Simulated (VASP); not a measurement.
A run of VASP 6.6.1:

Contents of INCAR:

```
ALGO = Fast
EDIFF = 1E-7
ENCUT = 520
GGA = PE
ISIF = 2
ISMEAR = 0
IVDW = 12
LASPH = T
LCHARG = F
LREAL = F
LWAVE = F
NBANDS = 57
NELM = 100
PREC = Accurate
SIGMA = 0.1
```

Contents of KPOINTS:

```
k-points
0
Gamma
  6 6 4
```

File POSCAR:

```
Cu3Sn
1.0
    5.5067939600      0.0000000000      0.0000000000
   -2.7533969800      4.7690234600      0.0000000000
    0.0000000000      0.0000000000      4.2726883800
Cu Sn
6 2
Direct
    0.1557728600      0.8442271400      0.7500000000
    0.3115457200      0.1557728600      0.2500000000
    0.8442271400      0.6884542800      0.2500000000
    0.1557728600      0.3115457200      0.7500000000
    0.6884542800      0.8442271400      0.7500000000
    0.8442271400      0.1557728600      0.2500000000
    0.3333333300      0.6666666700      0.2500000000
    0.6666666700      0.3333333300      0.7500000000
```

Potentials or basis: VASP PAW PBE potentials, release 64 (Cu, Sn_d).

The run is started by

```bash
$ cat potpaw_PBE.64/Cu/POTCAR potpaw_PBE.64/Sn_d/POTCAR > POTCAR
$ mpirun -np 1 vasp_std > vasp.out
```

Hardware: 1 thread of Intel(R) Xeon(R) Platinum 8259CL CPU @ 2.50GHz (Skylake/Cascade Lake) (shared host).

How long does it take, and how much memory?

It took 3.3 min on 1 thread of Intel(R) Xeon(R) Platinum 8259CL CPU @ 2.50GHz (Skylake/Cascade Lake) (shared host), peak memory 0.3 GiB. Counts: scf iterations 20, k points 21.
